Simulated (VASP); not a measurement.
# BaIrO3 (Pm-3m) in VASP: notebook, part 2 of 2

VASP 6.6.1. Earlier steps stand in the parts before.

**3. Single point, r2SCAN, collinear spin**

The input, POSCAR:

```
BaIrO3
1.0
    4.1009000000      0.0000000000      0.0000000000
    0.0000000000      4.1009000000      0.0000000000
    0.0000000000      0.0000000000      4.1009000000
Ir Ba O
1 1 3
Direct
    0.0000000000      0.0000000000      0.0000000000
    0.5000000000      0.5000000000      0.5000000000
    0.5000000000      0.0000000000      0.0000000000
    0.0000000000      0.5000000000      0.0000000000
    0.0000000000      0.0000000000      0.5000000000
```

The input, INCAR.step1:

```
SYSTEM = BaIrO3
ALGO = Normal ; EDIFF = 1E-4
ENCUT = 520 ; GGA = PE
ISMEAR = -1 ; ISPIN = 2
LASPH = .TRUE. ; LCHARG = .FALSE.
LMAXMIX = 4 ; LREAL = .FALSE.
LWAVE = .TRUE. ; MAGMOM = 1.77 0 0 0 0
NBANDS = 30 ; NELM = 150
NUPDOWN = 1.77 ; PREC = Accurate
SIGMA = 0.03
```

The input, INCAR.step2:

```
SYSTEM = BaIrO3
ALGO = Normal ; EDIFF = 1E-6
ENCUT = 520 ; ISIF = 2
ISMEAR = -1 ; ISPIN = 2
ISTART = 1 ; LASPH = .TRUE.
LCHARG = .FALSE. ; LMAXMIX = 4
LMIXTAU = .TRUE. ; LORBIT = 11
LREAL = .FALSE. ; LWAVE = .FALSE.
MAGMOM = 1.77 0 0 0 0 ; METAGGA = R2SCAN
NBANDS = 30 ; NELM = 150
NUPDOWN = 1.77 ; PREC = Accurate
SIGMA = 0.03
```

The input, KPOINTS:

```
k-points
0
G
  5 5 5
  0 0 0
```

Potentials or basis: VASP PAW PBE potentials, release 64 (Ir, Ba_sv, O).

Run with:

```sh
> cat potpaw_PBE.64/Ir/POTCAR potpaw_PBE.64/Ba_sv/POTCAR potpaw_PBE.64/O/POTCAR > POTCAR
> cp INCAR.step1 INCAR
> mpirun -np 1 vasp_std > vasp.out
> cp INCAR.step2 INCAR
> mpirun -np 1 vasp_std > vasp.out
```

OUTCAR:

```text
SYSTEM = BaIrO3
   EDIFF = 1E-6
   ENCUT = 520
   ISIF = 2
   ISMEAR = -1
   ISPIN = 2
   ISTART = 1
   LASPH = .TRUE.
   LORBIT = 11
   LREAL = .FALSE.
   METAGGA = R2SCAN
   NELM = 150
   NUPDOWN = 1.77
   PREC = Accurate

 ion  position               nearest neighbor table
   1  0.000  0.000  0.000-   3 2.05   4 2.05   5 2.05   5 2.05   4 2.05   3 2.05   2 3.55   2 3.55
                             2 3.55   2 3.55   2 3.55   2 3.55   2 3.55   2 3.55
   2  0.500  0.500  0.500-   3 2.90   4 2.90   5 2.90   3 2.90   4 2.90   3 2.90   5 2.90   3 2.90
                             4 2.90   5 2.90   4 2.90   5 2.90   1 3.55   1 3.55   1 3.55   1 3.55
   3  0.500  0.000  0.000-   1 2.05   1 2.05   2 2.90   2 2.90   2 2.90   2 2.90
   4  0.000  0.500  0.000-   1 2.05   1 2.05   2 2.90   2 2.90   2 2.90   2 2.90
   5  0.000  0.000  0.500-   1 2.05   1 2.05   2 2.90   2 2.90   2 2.90   2 2.90

  LATTYP: Found a simple cubic cell.
 ALAT       =     4.1009000000

  Lattice vectors:

 A1 = (   4.1009000000,   0.0000000000,   0.0000000000)
 A2 = (   0.0000000000,   4.1009000000,   0.0000000000)
 A3 = (   0.0000000000,   0.0000000000,   4.1009000000)

Analysis of symmetry for initial positions (statically):
=====================================================================
 Subroutine PRICEL returns:
 Original cell was already a primitive cell.

 Routine SETGRP: Setting up the symmetry group for a
 simple cubic supercell.

 Subroutine GETGRP returns: Found 48 space group operations
 (whereof 48 operations were pure point group operations)
 out of a pool of 48 trial point group operations.

The static configuration has the point symmetry O_h .

Analysis of symmetry for dynamics (positions and initial velocities):
=====================================================================
 Subroutine PRICEL returns:
 Original cell was already a primitive cell.

 Routine SETGRP: Setting up the symmetry group for a
 simple cubic supercell.

 Subroutine GETGRP returns: Found 48 space group operations
 (whereof 48 operations were pure point group operations)
 out of a pool of 48 trial point group operations.

The dynamic configuration has the point symmetry O_h .

Analysis of structural, dynamic, and magnetic symmetry:
=====================================================================
 Subroutine PRICEL returns:
 Original cell was already a primitive cell.

 Routine SETGRP: Setting up the symmetry group for a
 simple cubic supercell.

 Subroutine GETGRP returns: Found 48 space group operations
 (whereof 48 operations were pure point group operations)
 out of a pool of 48 trial point group operations.

The overall configuration has the point symmetry O_h .

 Subroutine INISYM returns: Found 48 space group operations
 (whereof 48 operations are pure point group operations),
 and found     1 'primitive' translations

----------------------------------------------------------------------------------------

                                     Primitive cell

  volume of cell :      68.9664

  direct lattice vectors                    reciprocal lattice vectors
     4.100900000  0.000000000  0.000000000     0.243848911  0.000000000  0.000000000
[... 77 lines left out ...]
   EDIFF  = 0.1E-05   stopping-criterion for ELM
   LREAL  =      F    real-space projection
   EDIFFG = 0.1E-04   stopping-criterion for IOM
   NSW    =      0    number of steps for IOM
   IBRION =     -1    ionic relax: 0-MD 1-quasi-New 2-CG
   NFREE  =      0    steps in history (QN), initial steepest desc. (CG)
   ISIF   =      2    stress and relaxation
   ISYM   =      2    0-nonsym 1-usesym 2-fastsym
   POTIM  = 0.5000    time-step for ionic-motion
   TEBEG  =    0.0;   TEEND  =   0.0 temperature during run
   PSTRESS=    0.0 pullay stress
   NELECT =      37.0000    total number of electrons
   NUPDOWN=       1.7700    fix difference up-down
   EMIN   =  10.00;   EMAX   =-10.00  energy-range for DOS
   EFERMI =   0.00;   METHOD = LEGACY
   ISMEAR =    -1;   SIGMA  =   0.03  broadening in eV -4-tet -1-fermi 0-gaus
   EFERMI_NEDOS =   21; number of points for ismear=-14 and -15
   IALGO  =     38    algorithm
   IMIX   =      4    mixing-type and parameters
     AMIX     =   0.40;   BMIX     =  1.00
     AMIX_MAG =   1.60;   BMIX_MAG =  1.00
  volume/ion in A,a.u.               =      13.79        93.08
  Fermi-wavevector in a.u.,A,eV,Ry     =   1.330239  2.513787 24.075983  1.769535
  Thomas-Fermi vector in A             =   2.459341
   LORBIT       =     11    0 simple, 1 ext, 2 COOP (PROOUT), +10 PAW based schemes
   METAGGA = R2SCAN    functional components
   LHFCALC =     F    Hartree Fock is set to
   AEXX    =    0.0000 exact exchange contribution
   IVDW    =     0    specifies the selected vdW correction
   LEPSILON=     F    determine dielectric tensor
   LRPA    =     F    only Hartree local field effects (RPA)
 spin polarized calculation
  energy-cutoff  :      520.00
  volume of cell :       68.97
 maximum number of plane-waves:      1875
   NGX = 15   NGY = 15   NGZ = 15

 number of electron      36.9999984 magnetization       1.7699999

 Free energy of the ion-electron system (eV)
  ---------------------------------------------------
  ext. energy  EPLUGINS =         0.00000000
  ---------------------------------------------------
  free energy    TOTEN  =      -104.99384508 eV

  energy without entropy =     -104.97737840  energy(sigma->0) =     -104.98561174

 E-fermi :   4.6175     XC(G=0): -11.8942

 val. band max:        4.6107611574   @ k =   0.4000   0.0000   0.0000
 cond. band min:       4.6208337163   @ k =   0.4000   0.2000   0.0000
 fundamental gap:      0.0100725589
 Fermi energy:         4.5606248571

 spin component 1

 k-point     1 :       0.0000    0.0000    0.0000
  band No.  band energies     occupation
      1     -22.8161      1.00000
      2     -15.7031      1.00000
      3     -15.0296      1.00000
      4     -15.0296      1.00000
      5      -7.5532      1.00000
      6      -7.5532      1.00000
[... 319 lines left out ...]
     29      17.5737      0.00000
     30      18.3542      0.00000
 Fermi energy:         4.6174774658

 spin component 2

 k-point     1 :       0.0000    0.0000    0.0000
  band No.  band energies     occupation
      1     -22.8052      1.00000
      2     -15.4092      1.00000
      3     -14.6818      1.00000
      4     -14.6817      1.00000
      5      -7.5379      1.00000
      6      -7.5379      1.00000
[... 319 lines left out ...]
     29      17.7694      0.00000
     30      18.5137      0.00000

------------------------ aborting loop because EDIFF is reached ----------------------------------------

  FORCE on cell =-STRESS in cart. coord.  units (eV):
  Direction    XX          YY          ZZ          XY          YZ          ZX
  --------------------------------------------------------------------------------------
  -------------------------------------------------------------------------------------
  Total       -1.4804524     -1.4804524     -1.4804524      0.0000000      0.0000000     -0.0000000
  in kB      -34.3927973    -34.3927973    -34.3927973      0.0000000      0.0000000     -0.0000000
  external PRESSURE =     -34.3927973 kB  Pullay stress =       0.0000000 kB

 VOLUME and BASIS-vectors are now :
 -----------------------------------------------------------------------------
  energy-cutoff  :      520.00
  volume of cell :       68.97
      direct lattice vectors                 reciprocal lattice vectors
     4.100900000  0.000000000  0.000000000     0.243848911  0.000000000  0.000000000
     0.000000000  4.100900000  0.000000000     0.000000000  0.243848911  0.000000000
     0.000000000  0.000000000  4.100900000     0.000000000  0.000000000  0.243848911

 POSITION                                       TOTAL-FORCE (eV/Angst)
 -----------------------------------------------------------------------------------
      0.00000      0.00000      0.00000         0.000000      0.000000      0.000000
      2.05045      2.05045      2.05045         0.000000      0.000000      0.000000
      2.05045      0.00000      0.00000         0.000000      0.000000      0.000000
      0.00000      2.05045      0.00000         0.000000      0.000000      0.000000
      0.00000      0.00000      2.05045         0.000000      0.000000      0.000000
 -----------------------------------------------------------------------------------
    total drift:                                0.000000     -0.000000      0.000000

  FREE ENERGIE OF THE ION-ELECTRON SYSTEM (eV)
  ---------------------------------------------------
  free  energy   TOTEN  =      -104.9938450799 eV

  energy  without entropy=     -104.9773783979  energy(sigma->0) =     -104.98561174

 total charge

# of ion       s       p       d       tot
------------------------------------------
    1        0.536   0.693   6.708   7.937
    2        2.011   5.651   0.256   7.918
    3        1.560   3.445   0.000   5.005
    4        1.560   3.445   0.000   5.005
    5        1.560   3.445   0.000   5.005
--------------------------------------------------
tot          7.227  16.678   6.964  30.869

 magnetization (x)

# of ion       s       p       d       tot
------------------------------------------
    1        0.022  -0.002   1.199   1.220
    2        0.001   0.006  -0.001   0.005
    3        0.012   0.142   0.000   0.154
    4        0.012   0.142   0.000   0.154
    5        0.012   0.142   0.000   0.154
--------------------------------------------------
tot          0.060   0.429   1.198   1.686
```

Wall time 3.1 min (1 thread of Intel Xeon 8259CL, shared host); peak memory 0.22 GiB.

Results:

| Property | Result |
| --- | --- |
| Free energy | -104.9938 eV |
| Pressure | -3.4 GPa |
| Net moment | 1.77 μB per cell |
| Site moments | Ir +1.22; Ba +0.01; O +0.15 μB |
| Valence electrons inside the program's atomic spheres | Ir 7.94; Ba 7.92; O 5.00 |

Caveat: the cell stands under tension; the PAW data sets were made with another functional, which shifts forces and pressure a little; spin-orbit coupling is left out, which moves the levels of the heavy elements; the total moment is fixed, so each spin has its own Fermi level and the state may be an excited one.

**4. Single point, r2SCAN, collinear spin**

POSCAR is that of step 3.

The input, INCAR.step1:

```
PREC     = Accurate       # precision mode
ENCUT    = 520            # plane-wave cutoff, eV
ISMEAR   = -1             # smearing method
SIGMA    = 0.03           # smearing width, eV
LREAL    = F              # projectors in reciprocal space
LASPH    = T              # aspherical terms in the spheres
NELM     = 150            # most SCF steps
ISPIN    = 2              # spin polarisation
MAGMOM   = 2.36 0 0 0 0   # initial moments
NUPDOWN  = 2.36           # fixed moment
LMAXMIX  = 4              # l up to which the mixer works
NBANDS   = 30             # bands
GGA      = PE             # functional
ALGO     = Normal         # electronic algorithm
EDIFF    = 1E-4           # SCF threshold, eV
LWAVE    = T              # write WAVECAR
LCHARG   = F              # write CHGCAR
```

The input, INCAR.step2:

```
PREC     = Accurate       # precision mode
ENCUT    = 520            # plane-wave cutoff, eV
EDIFF    = 1E-6           # SCF threshold, eV
ISMEAR   = -1             # smearing method
SIGMA    = 0.03           # smearing width, eV
LREAL    = F              # projectors in reciprocal space
LASPH    = T              # aspherical terms in the spheres
NELM     = 150            # most SCF steps
ALGO     = Normal         # electronic algorithm
ISIF     = 2              # what is computed and relaxed
LWAVE    = F              # write WAVECAR
LCHARG   = F              # write CHGCAR
ISPIN    = 2              # spin polarisation
MAGMOM   = 2.36 0 0 0 0   # initial moments
LORBIT   = 11             # projections on sites
NUPDOWN  = 2.36           # fixed moment
LMAXMIX  = 4              # l up to which the mixer works
METAGGA  = R2SCAN         # meta-GGA
LMIXTAU  = T            
NBANDS   = 30             # bands
ISTART   = 1
```

The input, KPOINTS:

```
Automatic mesh
0
Gamma
  5 5 5
```

Run with:

```sh
> cat potpaw_PBE.64/Ir/POTCAR potpaw_PBE.64/Ba_sv/POTCAR potpaw_PBE.64/O/POTCAR > POTCAR
> cp INCAR.step1 INCAR
> mpirun -np 1 vasp_std > vasp.out
> cp INCAR.step2 INCAR
> mpirun -np 1 vasp_std > vasp.out
```

Run time: 2.8 min. Hardware: 1 thread of Intel Xeon 8259CL, shared host; peak memory 0.21 GiB.

It converged, with:

- Free energy: -104.7938 eV
- Pressure: -0.6 GPa
- Net moment: 2.36 μB per cell
- Site moments: Ir +1.66; Ba +0.00; O +0.20 μB
- Valence electrons inside the program's atomic spheres: Ir 7.95; Ba 7.92; O 5.00

Caveat: the PAW data sets were made with another functional, which shifts forces and pressure a little; spin-orbit coupling is left out, which moves the levels of the heavy elements; the total moment is fixed, so each spin has its own Fermi level and the state may be an excited one.

**5. Single point, r2SCAN, collinear spin**

POSCAR is that of step 4.

The input, INCAR.step1:

```
ALGO = Normal
EDIFF = 1E-4
ENCUT = 520
GGA = PE
ISMEAR = -1
ISPIN = 2
LASPH = T
LCHARG = F
LMAXMIX = 4
LREAL = F
LWAVE = T
MAGMOM = 0.29 0 0 0 0
NBANDS = 30
NELM = 150
NUPDOWN = 0.29
PREC = Accurate
SIGMA = 0.03
```

The input, INCAR.step2:

```
ALGO = Normal
EDIFF = 1E-6
ENCUT = 520
ISIF = 2
ISMEAR = -1
ISPIN = 2
ISTART = 1
LASPH = T
LCHARG = F
LMAXMIX = 4
LMIXTAU = T
LORBIT = 11
LREAL = F
LWAVE = F
MAGMOM = 0.29 0 0 0 0
METAGGA = R2SCAN
NBANDS = 30
NELM = 150
NUPDOWN = 0.29
PREC = Accurate
SIGMA = 0.03
```

The input, KPOINTS:

```
k-points
0
Gamma
  5 5 5
```

Potentials or basis: VASP PAW PBE potentials, release 64 (Ir, Ba_sv, O).

Run with:

```sh
> cat potpaw_PBE.64/Ir/POTCAR potpaw_PBE.64/Ba_sv/POTCAR potpaw_PBE.64/O/POTCAR > POTCAR
> cp INCAR.step1 INCAR
> mpirun -np 1 vasp_std > vasp.out
> cp INCAR.step2 INCAR
> mpirun -np 1 vasp_std > vasp.out
```

OUTCAR:

```text
EDIFF = 1E-6
   ENCUT = 520
   ISIF = 2
   ISMEAR = -1
   ISPIN = 2
   ISTART = 1
   LASPH = T
   LORBIT = 11
   LREAL = F
   METAGGA = R2SCAN
   NELM = 150
   NUPDOWN = 0.29
   PREC = Accurate

 ion  position               nearest neighbor table
   1  0.000  0.000  0.000-   3 2.05   4 2.05   5 2.05   5 2.05   4 2.05   3 2.05   2 3.55   2 3.55
                             2 3.55   2 3.55   2 3.55   2 3.55   2 3.55   2 3.55
   2  0.500  0.500  0.500-   3 2.90   4 2.90   5 2.90   3 2.90   4 2.90   3 2.90   5 2.90   3 2.90
                             4 2.90   5 2.90   4 2.90   5 2.90   1 3.55   1 3.55   1 3.55   1 3.55
   3  0.500  0.000  0.000-   1 2.05   1 2.05   2 2.90   2 2.90   2 2.90   2 2.90
   4  0.000  0.500  0.000-   1 2.05   1 2.05   2 2.90   2 2.90   2 2.90   2 2.90
[... 882 lines left out ...]
      0.00000      0.00000      0.00000         0.000000      0.000000      0.000000
      2.05045      2.05045      2.05045         0.000000      0.000000      0.000000
      2.05045      0.00000      0.00000         0.000000      0.000000      0.000000
      0.00000      2.05045      0.00000         0.000000      0.000000      0.000000
      0.00000      0.00000      2.05045         0.000000      0.000000      0.000000
 -----------------------------------------------------------------------------------
    total drift:                                0.000000     -0.000000      0.000000

  FREE ENERGIE OF THE ION-ELECTRON SYSTEM (eV)
  ---------------------------------------------------
  free  energy   TOTEN  =      -104.9844616073 eV

  energy  without entropy=     -104.9699483554  energy(sigma->0) =     -104.97720498

 total charge

# of ion       s       p       d       tot
------------------------------------------
    1        0.523   0.692   6.716   7.931
    2        2.010   5.648   0.256   7.915
    3        1.556   3.450   0.000   5.006
    4        1.556   3.450   0.000   5.006
    5        1.556   3.450   0.000   5.006
--------------------------------------------------
tot          7.201  16.691   6.972  30.864

 magnetization (x)

# of ion       s       p       d       tot
------------------------------------------
    1        0.001  -0.001   0.168   0.168
    2       -0.000   0.002  -0.001   0.001
    3        0.001   0.034   0.000   0.035
    4        0.001   0.034   0.000   0.035
    5        0.001   0.034   0.000   0.035
--------------------------------------------------
tot          0.003   0.103   0.167   0.273
```

OUTCAR.step1:

```text
EDIFF = 1E-4
   ENCUT = 520
   GGA = PE
   ISMEAR = -1
   ISPIN = 2
[... 896 lines left out ...]
      2.05045      2.05045      2.05045         0.000000      0.000000      0.000000
      2.05045      0.00000      0.00000         0.000000      0.000000      0.000000
      0.00000      2.05045      0.00000         0.000000      0.000000      0.000000
      0.00000      0.00000      2.05045         0.000000      0.000000      0.000000
 -----------------------------------------------------------------------------------
    total drift:                                0.000000     -0.000000      0.000000

  FREE ENERGIE OF THE ION-ELECTRON SYSTEM (eV)
  ---------------------------------------------------
  free  energy   TOTEN  =       -32.8836989929 eV

  energy  without entropy=      -32.8684881107  energy(sigma->0) =      -32.87609355
```

It took 2.7 min on 1 thread of Intel Xeon 8259CL, shared host; peak memory 0.21 GiB.

Results:

* Free energy: -104.9845 eV
* Pressure: -5.8 GPa
* Net moment: 0.29 μB per cell
* Site moments: Ir +0.17; Ba +0.00; O +0.04 μB
* Valence electrons inside the program's atomic spheres: Ir 7.93; Ba 7.92; O 5.01

Caveat: the cell stands under tension; the PAW data sets were made with another functional, which shifts forces and pressure a little; spin-orbit coupling is left out, which moves the levels of the heavy elements; the total moment is fixed, so each spin has its own Fermi level and the state may be an excited one.

**6. Summary**

| fixed moment (μB) | pressure (GPa) | moment (μB) |
| --- | --- | --- |
| 1.18 | -5.0 | 1.18 |
| 1.77 | -3.4 | 1.77 |
| 2.36 | -0.6 | 2.36 |
| 0.29 | -5.8 | 0.29 |

Alike in all rows: task single point; level r2SCAN; potentials or basis VASP PAW PBE potentials, release 64 (Ir, Ba_sv, O); spin collinear; cell as given; k mesh 5 × 5 × 5; cutoff (eV) 520; smearing fermi-dirac 0.03 eV.

Caveats: the PAW data sets were made with another functional, which shifts forces and pressure a little; spin-orbit coupling is left out, which moves the levels of the heavy elements; the total moment is fixed, so each spin has its own Fermi level and the state may be an excited one; the cell stands under tension (at least some runs).

Total energies depend on the potentials used, so only differences within one code and one set of settings carry meaning.
